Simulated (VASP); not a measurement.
## In2Bi: equation of state with PBE

The system is In2Bi.

```
Bi In
1.0
     5.47600    0.00000    0.00000
    -2.73800    4.74236    0.00000
     0.00000    0.00000    6.54000
Bi In
2 4
Direct
  0.66667 0.33333 0.75000
  0.33333 0.66667 0.25000
  0.66667 0.33333 0.25000
  0.33333 0.66667 0.75000
  0.00000 0.00000 0.50000
  0.00000 0.00000 0.00000
```

* Program: VASP 6.6.1
* Task: equation of state
* Functional: PBE
* Potentials or basis: VASP PAW PBE potentials, release 64 (Bi_d, In_d)
* Cutoff: 520 eV
* k mesh: 6 × 6 × 4
* Occupations: fermi-dirac, width 0.05 eV
* Spin: no spin polarisation
* Further INCAR settings: ALGO = Normal; EDIFF = 1e-07; NBANDS = 50

```yaml
Equilibrium_volume: "29.93 Å³/atom (rough: see the caveat)"
Bulk_modulus_at_fixed_shape_and_positions: 37 GPa (rough)
```

Energy against volume, from the lowest point:
```
volume (Å³/atom)  energy (meV/atom)
          26.608              53.69
          27.174              35.39
          27.740              21.40
          28.306              11.26
          28.872               4.57
          29.439               0.94
          30.005               0.00
```

All runs of the series together: 27 min on 1 thread of AMD EPYC 7R43 64-Core Processor (Zen 3) (shared host).

Caveat: the minimum lies near or beyond the end of the volumes run; the cell was scaled at fixed shape and fractional positions, which overstates the stiffness of a crystal with free parameters, most of all of layers and chains.
